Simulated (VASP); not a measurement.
# LiMoN2 (R3m) in VASP: single point with r2SCAN

Aim: the single point of LiMoN2 with r2SCAN.

Everything below comes from runs of VASP 6.6.1. Logs are shortened: lines on timing, memory, paths and dates and some standing lists are left out, and cuts for length are marked.

**1. The structure**

Symmetry: R3m, No. 160, trigonal system. The conventional cell has a = 2.891 Å, b = 2.891 Å, c = 15.897 Å, α = 90.00°, β = 90.00°, γ = 120.00°. Li (site symmetry 3m) has 6 N at 2.13 to 2.26 Å as nearest neighbours. Mo (site symmetry 3m) is surrounded by 6 N at 2.07 Å. N (site symmetry 3m) has 3 Mo at 2.07 Å and 3 Li at 2.26 Å as nearest neighbours. N (site symmetry 3m) has 3 Mo at 2.07 Å and 3 Li at 2.13 Å as nearest neighbours.

The cell comes from a database or a generator and needn't be the stable form of this composition.

**2. Single point, r2SCAN**

POSCAR reads:

```
LiMoN2
1.0
    1.4456900000      0.8346700000      5.2989940000
   -1.4456900000      0.8346700000      5.2989940000
    0.0000000000     -1.6693400000      5.2989940000
Li Mo N
1 1 2
Direct
    0.4135970000      0.4135970000      0.4135970000
    0.5859230000      0.5859230000      0.5859230000
    0.8426250000      0.8426250000      0.8426250000
    0.9965540000      0.9965540000      0.9965540000
```

INCAR.step1 reads:

```
SYSTEM = LiMoN2
PREC     = Accurate       ! precision mode
ENCUT    = 520            ! plane-wave cutoff, eV
ISMEAR   = -1             ! smearing method
SIGMA    = 0.3            ! smearing width, eV
LREAL    = .False.        ! projectors in reciprocal space
LASPH    = .True.         ! aspherical terms in the spheres
NELM     = 100            ! most SCF steps
NBANDS   = 22             ! bands
GGA      = PE             ! functional
ALGO     = Normal         ! electronic algorithm
EDIFF    = 1E-4           ! SCF threshold, eV
LWAVE    = .True.         ! write WAVECAR
LCHARG   = .False.        ! write CHGCAR
```

INCAR.step2 reads:

```
SYSTEM = LiMoN2
PREC     = Accurate       ! precision mode
ENCUT    = 520            ! plane-wave cutoff, eV
EDIFF    = 1E-6           ! SCF threshold, eV
ISMEAR   = -1             ! smearing method
SIGMA    = 0.3            ! smearing width, eV
LREAL    = .False.        ! projectors in reciprocal space
LASPH    = .True.         ! aspherical terms in the spheres
NELM     = 100            ! most SCF steps
ALGO     = Normal         ! electronic algorithm
ISIF     = 2              ! what is computed and relaxed
LWAVE    = .False.        ! write WAVECAR
LCHARG   = .False.        ! write CHGCAR
METAGGA  = R2SCAN         ! meta-GGA
LMIXTAU  = .True.       
NBANDS   = 22             ! bands
ISTART   = 1
```

KPOINTS reads:

```
regular mesh
0
Gamma
  9 9 9
  0 0 0
```

Potentials or basis: VASP PAW PBE potentials, release 64 (Li_sv, Mo_sv, N).

Run with:

```sh
$ cat potpaw_PBE.64/Li_sv/POTCAR potpaw_PBE.64/Mo_sv/POTCAR potpaw_PBE.64/N/POTCAR > POTCAR
$ cp INCAR.step1 INCAR
$ mpirun -np 1 vasp_std > vasp.out
$ cp INCAR.step2 INCAR
$ mpirun -np 1 vasp_std > vasp.out
```

OUTCAR:

```text
SYSTEM = LiMoN2
   PREC = Accurate
   ENCUT = 520
   EDIFF = 1E-6
   ISMEAR = -1
   LREAL = .False.
   LASPH = .True.
   NELM = 100
   ISIF = 2
   METAGGA = R2SCAN
   ISTART = 1

 ion  position               nearest neighbor table
   1  0.414  0.414  0.414-   4 2.13   4 2.13   4 2.13   2 2.74
   2  0.586  0.586  0.586-   3 2.07   3 2.07   3 2.07   4 2.07   4 2.07   4 2.07   1 2.74
   3  0.843  0.843  0.843-   2 2.07   2 2.07   2 2.07
   4  0.997  0.997  0.997-   2 2.07   2 2.07   2 2.07   1 2.13   1 2.13   1 2.13

  LATTYP: Found a trigonal (rhomboedric) cell.
 ALAT       =     5.5557205651
 COS(alpha) =     0.8645746626

  Lattice vectors:

 A1 = (   1.4456900000,   0.8346700000,   5.2989940000)
 A2 = (  -1.4456900000,   0.8346700000,   5.2989940000)
 A3 = (   0.0000000000,  -1.6693400000,   5.2989940000)

Analysis of symmetry for initial positions (statically):
=====================================================================
 Subroutine PRICEL returns:
 Original cell was already a primitive cell.

 Routine SETGRP: Setting up the symmetry group for a
 trigonal (rhombohedral) supercell.

 Subroutine GETGRP returns: Found  6 space group operations
 (whereof  6 operations were pure point group operations)
 out of a pool of 12 trial point group operations.

The static configuration has the point symmetry C_3v.

Analysis of symmetry for dynamics (positions and initial velocities):
=====================================================================
 Subroutine PRICEL returns:
 Original cell was already a primitive cell.

 Routine SETGRP: Setting up the symmetry group for a
 trigonal (rhombohedral) supercell.

 Subroutine GETGRP returns: Found  6 space group operations
 (whereof  6 operations were pure point group operations)
 out of a pool of 12 trial point group operations.

The dynamic configuration has the point symmetry C_3v.

 Subroutine INISYM returns: Found  6 space group operations
 (whereof  6 operations are pure point group operations),
 and found     1 'primitive' translations

----------------------------------------------------------------------------------------

                                     Primitive cell

  volume of cell :      38.3650

  direct lattice vectors                    reciprocal lattice vectors
[... 89 lines left out ...]
   ENCUT  =  520.0 eV  38.22 Ry    6.18 a.u.  10.33 10.33 10.33*2*pi/ulx,y,z
   NELM   =    100;   NELMIN=  2; NELMDL=  0     # of ELM steps
   EDIFF  = 0.1E-05   stopping-criterion for ELM
   LREAL  =      F    real-space projection
   EDIFFG = 0.1E-04   stopping-criterion for IOM
   NSW    =      0    number of steps for IOM
   IBRION =     -1    ionic relax: 0-MD 1-quasi-New 2-CG
   NFREE  =      0    steps in history (QN), initial steepest desc. (CG)
   ISIF   =      2    stress and relaxation
   ISYM   =      2    0-nonsym 1-usesym 2-fastsym
   POTIM  = 0.5000    time-step for ionic-motion
   TEBEG  =    0.0;   TEEND  =   0.0 temperature during run
   PSTRESS=    0.0 pullay stress
   NELECT =      27.0000    total number of electrons
   NUPDOWN=      -1.0000    fix difference up-down
   EMIN   =  10.00;   EMAX   =-10.00  energy-range for DOS
   EFERMI =   0.00;   METHOD = LEGACY
   ISMEAR =    -1;   SIGMA  =   0.30  broadening in eV -4-tet -1-fermi 0-gaus
   EFERMI_NEDOS =   21; number of points for ismear=-14 and -15
   IALGO  =     38    algorithm
   IMIX   =      4    mixing-type and parameters
     AMIX     =   0.40;   BMIX     =  1.00
     AMIX_MAG =   1.60;   BMIX_MAG =  1.00
  volume/ion in A,a.u.               =       9.59        64.72
  Fermi-wavevector in a.u.,A,eV,Ry     =   1.456189  2.751799 28.850985  2.120488
  Thomas-Fermi vector in A             =   2.573137
   LORBIT       =      0    0 simple, 1 ext, 2 COOP (PROOUT), +10 PAW based schemes
   METAGGA = R2SCAN    functional components
   LHFCALC =     F    Hartree Fock is set to
   AEXX    =    0.0000 exact exchange contribution
   IVDW    =     0    specifies the selected vdW correction
   LEPSILON=     F    determine dielectric tensor
   LRPA    =     F    only Hartree local field effects (RPA)
 non-spin polarized calculation
  energy-cutoff  :      520.00
  volume of cell :       38.36
 maximum number of plane-waves:      1064
 NGX is ok and might be reduce to    42
   NGX = 21   NGY = 21   NGZ = 21

 number of electron      27.0000001 magnetization

 Free energy of the ion-electron system (eV)
  ---------------------------------------------------
  ext. energy  EPLUGINS =         0.00000000
  ---------------------------------------------------
  free energy    TOTEN  =       -49.66139713 eV

  energy without entropy =      -49.22618975  energy(sigma->0) =      -49.44379344

 E-fermi :   7.0938     XC(G=0): -12.6854

 val. band max:        7.0833681186   @ k =  -0.3333   0.1111   0.1111
 cond. band min:       7.1018576701   @ k =   0.1111  -0.0000   0.0000
 fundamental gap:      0.0184895515
 Fermi energy:         7.0938131757

 k-point     1 :       0.0000    0.0000    0.0000
  band No.  band energies     occupation
      1     -56.0771      2.00000
      2     -38.5406      2.00000
      3     -29.5077      2.00000
      4     -28.9950      2.00000
      5     -28.9950      2.00000
      6      -9.1588      2.00000
[... 589 lines left out ...]
     21      20.8159      0.00000
     22      21.5329      0.00000

 [... further k-points ...]

------------------------ aborting loop because EDIFF is reached ----------------------------------------

  FORCE on cell =-STRESS in cart. coord.  units (eV):
  Direction    XX          YY          ZZ          XY          YZ          ZX
  --------------------------------------------------------------------------------------
  -------------------------------------------------------------------------------------
  Total        0.2928862      0.2928865      0.2846284      0.0000000      0.0000000      0.0000000
  in kB       12.2313604     12.2313748     11.8865047      0.0000000      0.0000000      0.0000000
  external PRESSURE =      12.1164133 kB  Pullay stress =       0.0000000 kB

 VOLUME and BASIS-vectors are now :
 -----------------------------------------------------------------------------
  energy-cutoff  :      520.00
  volume of cell :       38.36
      direct lattice vectors                 reciprocal lattice vectors
     1.445690000  0.834670000  5.298994000     0.345855612  0.199679714  0.062905022
    -1.445690000  0.834670000  5.298994000    -0.345855612  0.199679714  0.062905022
     0.000000000 -1.669340000  5.298994000     0.000000000 -0.399359427  0.062905022

 POSITION                                       TOTAL-FORCE (eV/Angst)
 -----------------------------------------------------------------------------------
      0.00000      0.00000      6.57494         0.000000      0.000000      0.003268
      0.00000      0.00000      9.31441         0.000000     -0.000000      0.028056
      0.00000      0.00000     13.39519         0.000000     -0.000000     -0.078653
      0.00000      0.00000     15.84220         0.000000      0.000000      0.047329
 -----------------------------------------------------------------------------------
    total drift:                               -0.000000     -0.000041     -0.000164

  FREE ENERGIE OF THE ION-ELECTRON SYSTEM (eV)
  ---------------------------------------------------
  free  energy   TOTEN  =       -49.6613971252 eV

  energy  without entropy=      -49.2261897457  energy(sigma->0) =      -49.44379344
```

OSZICAR.step1:

```text
N       E                     dE             d eps       ncg     rms          rms(c)
DAV:   1     0.216890006169E+03    0.21689E+03   -0.15258E+04  3740   0.128E+03
DAV:   2    -0.287736346239E+02   -0.24566E+03   -0.23747E+03  4384   0.374E+02
DAV:   3    -0.393613625163E+02   -0.10588E+02   -0.10482E+02  5964   0.716E+01
DAV:   4    -0.396229609760E+02   -0.26160E+00   -0.26086E+00  4960   0.825E+00
DAV:   5    -0.396244538515E+02   -0.14929E-02   -0.14927E-02  4604   0.730E-01    0.400E+01
DAV:   6    -0.342996791276E+02    0.53248E+01   -0.62453E+01  4430   0.437E+01    0.116E+01
DAV:   7    -0.323581974476E+02    0.19415E+01   -0.23544E+01  4230   0.267E+01    0.101E+01
DAV:   8    -0.319516031998E+02    0.40659E+00   -0.21908E+00  4400   0.885E+00    0.214E+00
DAV:   9    -0.319467371707E+02    0.48660E-02   -0.80033E-02  4712   0.182E+00    0.517E-01
DAV:  10    -0.319436321152E+02    0.31051E-02   -0.26261E-02  4574   0.941E-01    0.238E-01
DAV:  11    -0.319434838737E+02    0.14824E-03   -0.28746E-03  4626   0.354E-01    0.104E-01
DAV:  12    -0.319435523516E+02   -0.68478E-04   -0.54419E-04  4802   0.139E-01
   1 F= -.31943552E+02 E0= -.31716273E+02  d E =-.454558E+00
```

Wall time 14 min (1 thread of AMD EPYC 7R13 (Zen 3), shared host); peak memory 0.29 GiB.

What came out:

* Free energy: -49.6614 eV
* Largest force: 0.079 eV/Å
* Band gap on the k mesh: none (metal or under the smearing width)

Forces in eV/Å, atoms in the order of the input:
```
Li   0.000  0.000  0.003
Mo   0.000  0.000  0.028
N    0.000  0.000 -0.079
N    0.000  0.000  0.047
```

Levels at points of the mesh, in eV from the Fermi level:
```tsv
k point	band 10	band 11	band 12	band 13	band 14	band 15	band 16	band 17	band 18	band 19
(0.00, 0.00, 0.00)	-3.88	-2.10	-2.10	-0.16	1.27	4.01	4.01	4.38	4.38	6.83
```

Caveat: the cutoff is under 1.25 times the usual one of these potentials, so pressure, stress and relaxed cells hold a basis-set (Pulay) error; the PAW data sets were made with another functional, which shifts forces and pressure a little.
